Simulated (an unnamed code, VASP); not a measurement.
# Hf2SiSe2 in two plane-wave programs, part 2 of 2

Wanted: the spread between two codes on one cell, functional and k mesh.  The structure shown is the end of the VASP relaxation below.

VASP 6.6.1 and the unnamed code.

So far: Set-up; VASP: relaxation, PBE.

### Step 3. The unnamed code: single point, PBE

Level of this step: the unnamed code beside VASP: Kohn-Sham DFT, plane waves, PBE (unnamed code).

The unnamed code runs on its default PAW (the set named soft_2) files.

The same cell, functional, mesh and smearing now go to the unnamed code, which takes its cutoff from its data sets.

Input file input.yaml:

```yaml
crystal:
  lattice:
    - [3.63, 0.0, 0.0]
    - [0.0, 3.63, 0.0]
    - [0.0, 0.0, 27.33024]
  atoms:
    - { symbol: Hf, position: [0.0, 0.5, 0.2744213] }
    - { symbol: Hf, position: [0.5, 0.0, 0.421154] }
    - { symbol: Hf, position: [0.0, 0.5, 0.57270441] }
    - { symbol: Hf, position: [0.5, 0.0, 0.7104413] }
    - { symbol: Se, position: [0.5, 0.0, 0.31277881] }
    - { symbol: Se, position: [0.0, 0.5, 0.38279649] }
    - { symbol: Se, position: [0.5, 0.0, 0.6150547] }
    - { symbol: Se, position: [0.0, 0.5, 0.74294642] }
    - { symbol: Si, position: [0.0, 0.0, 0.49790907] }
    - { symbol: Si, position: [0.5, 0.5, 0.49790907] }
hamiltonian:
  xc: pbe
  pseudopotentials: { kind: paw }
kpoints:
  mp_grid: { grid: [4, 4, 1] }
scf:
  occupations: { method: gaussian, width: 0.05 }
  n_extra_bands: 6
efield:
  axis: 3
  dipole_correction: true
  ramp_width: 0.04
output:
  forces: true
  eigenvalues: true
```

The run is started by

```
$ dft run input.yaml --threads 4 --pin off --max-ram 9216MiB --backend cpu --events-out ev --progress --plain --runs-dir out
```

Numbers of over 12 decimals in the logs are rounded to 6 here.

Log:

```text
scf.n_extra_bands = 6 over 88 filled bands (N_el = 176.0): the run solves 94 bands
Engine: dft, aarch64-unknown-linux-gnu
Pseudopotentials: kind: paw
Pseudopotential: Hf, paw, valence charge 26, recommended cutoff 420 eV (normal), Hf.paw
Pseudopotential: Se, paw, valence charge 16, recommended cutoff 420 eV (normal), Se.paw
Pseudopotential: Si, paw, valence charge 4, recommended cutoff 420 eV (normal), Si.paw
Functional definition: PBE
  parameter kappa = 0.804
  parameter beta = 0.066725
  exchange = pbe_x(kappa = kappa, mu = beta*pi^2/3)
  correlation = pbe_c(beta = beta)
Crystal: 10 atoms, lattice volume = 360.128 Å³
Basis set: ecut = 420 eV, 6971 PW (Γ), exchange–correlation on 50×50×384 points (8 copies of the dense FFT grid, shifted against one another)
Bands: 94, of which v1, the nominal top of the filled ones, is band 88 counted from 1 (87 counted from 0)
Symmetry: 8 space group operations
Space group: P4mm (ITA 99), of the structure as read, at distance tolerance 7.1e-5 Å
k-points: 6 of 16
Non-local potential: Hf, projectors of the file, l = 0: 3, l = 1: 2, l = 2: 2, l = 3: 3
Non-local potential: Se, projectors of the file, l = 0: 2, l = 1: 2, l = 2: 3, l = 3: 1
Non-local potential: Si, projectors of the file, l = 0: 2, l = 1: 2, l = 2: 2
PAW form: soft (Blöchl's): semilocal exchange-correlation on the pseudo side does not see the compensation charge
PAW one-centre angular grid: Hf, 590 points (default); XC on 64 Gauss nodes
PAW one-centre angular grid: Se, 590 points (default); XC on 64 Gauss nodes
PAW one-centre angular grid: Si, 110 points (default); XC on 64 Gauss nodes
Initial density: superposition of atomic densities (neutral atoms: chi_scale 0, normalization atom), corrected by the library's trained network
Initial wavefunctions: pseudopotential atomic-orbital guess
Functional: x = pbe(κ = 0.804, μ = 0.219515), c = pbe(β = 0.066725)
SCF iter   1: F=—  HF=-86040.559383 eV  |F-HF|=—  |Δ(HF+E_count)|=         —  Δρ=1.34e-2  dr2=3.41e1  ethr=1.77e-3  p=-0.006 e·Å  D=-3.00e-3 V/Å  ΔV_dip=0.08 eV  dr2_dipole=2.96e1  V_vac-E_F(+/−)=3.90/3.82 eV  ⟨swp⟩=7.5  Hψ=2260  notcnv=0
efield: sawtooth ramp at fractional position 0.9887 (placed from the atoms, in the widest stretch of the axis that holds none; the zero of the levels goes with the place), width 0.0400; the density the first Hamiltonian is built on has a dipole p = -0.006 e·Å; the dipole correction subtracts the counter field D = -3.00e-3 V/Å, which shifts the + side's vacuum level by +0.08 eV against the − side's; the planar-averaged density in the ramp window peaks in size at 7.2e-5 e/Å³
preconditioner: auto → LDOS  [metal: Δε(μ)=0.047 eV  Ē_g=10.506 eV  σ=0.050 eV  W_gap=0.47  n_scr=80 (ndim 8)  ℏωp=20.0 eV  f_vac=0.417  D(μ)=11.30/eV (n_scr^D=80)  β→1.0]
SCF iter   2: F=—  HF=-86040.613098 eV  |F-HF|=—  |Δ(HF+E_count)|=   5.37e-2  Δρ=1.46e-2  dr2=3.85e1  ethr=1.77e-3  p=0.045 e·Å  D=2.27e-2 V/Å  ΔV_dip=-0.62 eV  dr2_dipole=3.14e1  V_vac-E_F(+/−)=3.76/4.38 eV  ⟨swp⟩=3.0  Hψ=763  notcnv=0  defer=5
SCF iter   3: F=—  HF=-86040.328737 eV  |F-HF|=—  |Δ(HF+E_count)|=   2.84e-1  Δρ=7.01e-3  dr2=6.47e0  ethr=1.77e-3  p=0.027 e·Å  D=1.38e-2 V/Å  ΔV_dip=-0.38 eV  dr2_dipole=4.89e0  V_vac-E_F(+/−)=3.80/4.17 eV  ⟨swp⟩=2.2  Hψ=830  notcnv=0  defer=5
SCF iter   4: F=—  HF=-86040.277337 eV  |F-HF|=—  |Δ(HF+E_count)|=   5.14e-2  Δρ=2.63e-3  dr2=1.40e0  ethr=1.77e-3  p=0.021 e·Å  D=1.08e-2 V/Å  ΔV_dip=-0.29 eV  dr2_dipole=1.35e0  V_vac-E_F(+/−)=3.84/4.13 eV  ⟨swp⟩=2.2  Hψ=706  notcnv=0  defer=5
SCF iter   5: F=—  HF=-86040.272310 eV  |F-HF|=—  |Δ(HF+E_count)|=   5.03e-3  Δρ=1.28e-3  dr2=2.33e-1  ethr=7.96e-4  p=0.030 e·Å  D=1.51e-2 V/Å  ΔV_dip=-0.41 eV  dr2_dipole=1.62e-1  V_vac-E_F(+/−)=3.80/4.21 eV  ⟨swp⟩=1.2  Hψ=684  notcnv=0  defer=5
SCF iter   6: F=—  HF=-86040.271335 eV  |F-HF|=—  |Δ(HF+E_count)|=   9.75e-4  Δρ=3.94e-4  dr2=8.60e-3  ethr=1.32e-4  p=0.030 e·Å  D=1.51e-2 V/Å  ΔV_dip=-0.41 eV  dr2_dipole=5.83e-3  V_vac-E_F(+/−)=3.80/4.21 eV  ⟨swp⟩=1.2  Hψ=563  notcnv=0  defer=5
SCF iter   7: F=—  HF=-86040.271171 eV  |F-HF|=—  |Δ(HF+E_count)|=   1.65e-4  Δρ=2.45e-4  dr2=4.26e-3  ethr=4.88e-6  p=0.032 e·Å  D=1.61e-2 V/Å  ΔV_dip=-0.44 eV  dr2_dipole=2.87e-3  V_vac-E_F(+/−)=3.78/4.22 eV  ⟨swp⟩=1.7  Hψ=618  notcnv=0  defer=5
SCF iter   8: F=—  HF=-86040.271074 eV  |F-HF|=—  |Δ(HF+E_count)|=   9.68e-5  Δρ=1.30e-4  dr2=9.82e-4  ethr=2.42e-6  p=0.034 e·Å  D=1.70e-2 V/Å  ΔV_dip=-0.46 eV  dr2_dipole=6.97e-4  V_vac-E_F(+/−)=3.77/4.23 eV  ⟨swp⟩=1.7  Hψ=589  notcnv=0  defer=5
SCF iter   9: F=—  HF=-86040.271080 eV  |F-HF|=—  |Δ(HF+E_count)|=   6.75e-6  Δρ=8.96e-5  dr2=1.09e-3  ethr=5.58e-7  p=0.034 e·Å  D=1.73e-2 V/Å  ΔV_dip=-0.47 eV  dr2_dipole=1.02e-3  V_vac-E_F(+/−)=3.76/4.24 eV  ⟨swp⟩=2.0  Hψ=706  notcnv=0  defer=5
SCF iter  10: F=—  HF=-86040.271068 eV  |F-HF|=—  |Δ(HF+E_count)|=   1.28e-5  Δρ=2.91e-5  dr2=1.98e-5  ethr=5.58e-7  p=0.035 e·Å  D=1.74e-2 V/Å  ΔV_dip=-0.48 eV  dr2_dipole=1.57e-5  V_vac-E_F(+/−)=3.76/4.24 eV  ⟨swp⟩=1.0  Hψ=559  notcnv=0  defer=5
SCF iter  11: F=—  HF=-86040.270842 eV  |F-HF|=—  |Δ(HF+E_count)|=   2.26e-4  Δρ=2.64e-5  dr2=1.37e-4  ethr=1.12e-8  p=0.035 e·Å  D=1.74e-2 V/Å  ΔV_dip=-0.48 eV  dr2_dipole=1.28e-4  V_vac-E_F(+/−)=3.76/4.24 eV  ⟨swp⟩=2.0  Hψ=677  notcnv=0  defer=5
SCF iter  12: F=—  HF=-86040.270842 eV  |F-HF|=—  |Δ(HF+E_count)|=   2.24e-7  Δρ=1.62e-5  dr2=3.56e-5  ethr=1.12e-8  p=0.035 e·Å  D=1.74e-2 V/Å  ΔV_dip=-0.48 eV  dr2_dipole=2.91e-5  V_vac-E_F(+/−)=3.76/4.24 eV  ⟨swp⟩=1.5  Hψ=577  notcnv=0  defer=5
SCF iter  13: F=—  HF=-86040.270842 eV  |F-HF|=—  |Δ(HF+E_count)|=   5.60e-8  Δρ=6.82e-6  dr2=4.17e-6  ethr=1.12e-8  p=0.035 e·Å  D=1.74e-2 V/Å  ΔV_dip=-0.47 eV  dr2_dipole=3.31e-6  V_vac-E_F(+/−)=3.76/4.24 eV  ⟨swp⟩=1.0  Hψ=559  notcnv=0  defer=5
SCF iter  14: F=—  HF=-86040.270842 eV  |F-HF|=—  |Δ(HF+E_count)|=   1.61e-8  Δρ=2.26e-6  dr2=1.10e-7  ethr=2.37e-9  p=0.035 e·Å  D=1.74e-2 V/Å  ΔV_dip=-0.47 eV  dr2_dipole=3.85e-8  V_vac-E_F(+/−)=3.76/4.24 eV  ⟨swp⟩=1.0  Hψ=559  notcnv=0  defer=5
SCF iter  15: F=—  HF=-86040.270842 eV  |F-HF|=—  |Δ(HF+E_count)|=   1.86e-9  Δρ=1.95e-6  dr2=2.39e-7  ethr=5.68e-11  p=0.035 e·Å  D=1.73e-2 V/Å  ΔV_dip=-0.47 eV  dr2_dipole=2.02e-7  V_vac-E_F(+/−)=3.76/4.24 eV  ⟨swp⟩=8.8  Hψ=2266  notcnv=0
SCF iter  16: F=-86040.270841 eV  HF=-86040.270842 eV  |F-HF|=1.13e-7  |Δ(HF+E_count)|=  2.62e-10  Δρ=1.19e-6  dr2=6.53e-8  ethr=5.68e-11  p=0.035 e·Å  D=1.73e-2 V/Å  ΔV_dip=-0.47 eV  dr2_dipole=4.73e-8  V_vac-E_F(+/−)=3.76/4.24 eV  ⟨swp⟩=3.0  Hψ=2006  notcnv=0
SCF 1 converged in 16 iterations: F = -86040.270841 eV  dr2 = 6.53e-8
  greatest PAW one-centre occupation: 1.000 electrons in one spin orbital (limit 2), on the Se atom at site 7 (counted from 0), in its partial waves of l = 2
SCF converged after 16 iterations
Free energy (F): -86040.270841 eV
Harris-Foulkes:  -86040.270842 eV  (|F-HF|=1.13e-7)
Internal energy: -86040.246631 eV  (E = F + TS)
E sigma→0 (E₀):  -86040.258736 eV
Entropy (-TS):   -0.024211 eV (-2.421 meV/atom)
Fermi energy:    6.932093 eV
Dipole field:    D = 0.017561 V/Å  (p = 0.034950 e·Å, saw-weighted, corrected)
Work function:   Φ+ = 3.7614 eV   Φ− = 4.2413 eV
Levels:          The Fermi level and band energies are counted from a zero that moves with the ramp; work functions are not
--- Per-component energies (eV) ---
  E_band       = -2980.060279
  E_kinetic    = 2248.689597
  E_local      = -214786.884362  (includes V_loc(G=0)·N_el)
  E_nonlocal   = -7311.455670
  E_hartree    = 105921.838746
  E_xc         = -1727.167704
  E_vxc        = -1551.717813  (∫ρ·V_xc dr)
  E_paw        = -36375.173735  (= ΣΔE_a)
  E_vpaw       = 6577.020029  (= ΣTr[D̂ρ^β])
  E_aug_tail   = -0.002375  (compensation charges beyond the density's cutoff)
  E_efield     = 0.000307  (sawtooth field / dipole correction)
  E_vefield    = 0.596290  (∫n·V_field dr)
  E_ewald      = 65989.908564
  E_smearing   = -0.024211  (= −TS)
  E_closure    = -0.000000  (closes the sum)
  Σ components = -86040.270841   (vs F -86040.270841, Δ=0.00e0)
--- Forces (eV/Å), atoms counted from 1 ---
  atom   1  Hf    -0.00000000     0.00000000     0.46451211
  atom   2  Hf    -0.00000000     0.00000000     0.22984142
  atom   3  Hf     0.00000000     0.00000000     0.00924423
  atom   4  Hf    -0.00000000     0.00000000     0.01800076
  atom   5  Se    -0.00000000     0.00000000    -0.71380119
  atom   6  Se    -0.00000000     0.00000000    -0.10287522
  atom   7  Se    -0.00000000     0.00000000     0.02856912
  atom   8  Se     0.00000000     0.00000000     0.07980986
  atom   9  Si    -0.00000000     0.00000000    -0.00666683
  atom  10  Si     0.00000000     0.00000000    -0.00666683
  max |Σ_I F_I| component: 3.26e-5 eV/Å
--- Band table (eV; the first three rows and the last of 6) ---
  k-point 0: bands = [... 84 lower, 5.1294, 5.2888, 5.2888, 5.3612, 6.8076, 6.9682, 7.6659, 8.2509, ... 2 higher]
  k-point 1: bands = [... 84 lower, 5.3274, 5.6961, 6.6035, 6.8638, 6.9105, 7.3081, 7.7758, 7.8874, ... 2 higher]
  k-point 2: bands = [... 84 lower, 5.9823, 6.2420, 6.3378, 6.5910, 6.9516, 7.6488, 7.7966, 7.8396, ... 2 higher]
  k-point 5: bands = [... 84 lower, 4.7846, 4.7846, 7.4465, 7.4465, 7.4615, 7.7135, 7.7355, 7.7355, ... 2 higher]
```

Run time: 6.2 s. Hardware: 4 threads of Arm Neoverse V2, shared host; peak memory 0.99 GiB.

Reading the cycles: dr2 is the Hartree energy of the density residual (eV), the measure of convergence; HF is the Harris–Foulkes estimate of the energy, which meets the free energy F at convergence.

### Step 4. Side by side

Known differences besides the PAW data sets themselves: the data sets hold 176 valence electrons in the unnamed code (default PAW (the set named soft_2) files) and 48 in VASP; the cutoff is 420 eV in the unnamed code and 300 eV in VASP (PREC = Normal); VASP leaves aspherical gradient terms in its spheres out (LASPH is not set), the unnamed code keeps them. Total energies have different zeros and are not compared.

Forces (eV/Å; atoms numbered as in POSCAR):

```
atom       unnamed x, y, z          VASP x, y, z
 Hf1   0.000, 0.000, 0.465   0.000, 0.000, 0.611
 Hf2   0.000, 0.000, 0.230   0.000, 0.000, 0.205
 Hf3   0.000, 0.000, 0.009   0.000, 0.000, 0.000
 Hf4   0.000, 0.000, 0.018   0.000, 0.000, 0.029
 Se5  0.000, 0.000, -0.714  0.000, 0.000, -0.788
 Se6  0.000, 0.000, -0.103  0.000, 0.000, -0.090
 Se7   0.000, 0.000, 0.029   0.000, 0.000, 0.024
 Se8   0.000, 0.000, 0.080   0.000, 0.000, 0.010
 Si9  0.000, 0.000, -0.007   0.000, 0.000, 0.000
Si10  0.000, 0.000, -0.007   0.000, 0.000, 0.000
```

The forces differ by 33 meV/Å r.m.s., which is 17.8 % of the r.m.s. force of 0.19 eV/Å (both taken over all components, held atoms included).

### Step 5. Looking for the cause

The difference is large enough to ask for its cause, so further runs change the set-up of one program at a time, as the table lists.

```
                                        run  r.m.s. force difference (meV/Å)
                                   as above                               33
   unnamed's larger PAW set (cutoff 620 eV)                               34
norm-conserving potentials (cutoff 1170 eV)                               33
```

Wall times of the further runs, in the table's order: the unnamed code 14 s and the unnamed code 40 s, on 4 threads of Arm Neoverse V2, shared host.

### Step 6. What came out

| Item | Value |
| --- | --- |
| r.m.s. force difference (single point, PBE) | 33 meV/Å |

**Reading.** The r.m.s. force difference is 33 meV/Å (single point, PBE), beyond the 12 meV/Å picked in this series as the mark of a large difference. For single point, PBE: no further run halves the r.m.s. force difference; only the unnamed code's side was varied, and the unnamed code's runs with other potentials lie closer to each other than to VASP, which for this quantity points to VASP's side; this was not tested here. Differences of this kind measure data sets and numerical settings, not the functional's error against experiment.

[Lines on the potential files, build, host, timing and source positions are cut from VASP's logs without a mark.]

[Logs are printed without paths, hosts, clocks, repeated set-up lines and the standing remarks that a program may print on its own settings, such as how far it seeks lower states.]

[Hosts, paths, dates, database ids (printed as entryN), source tags and the programs' standing remarks are cut or masked in the printed files.]
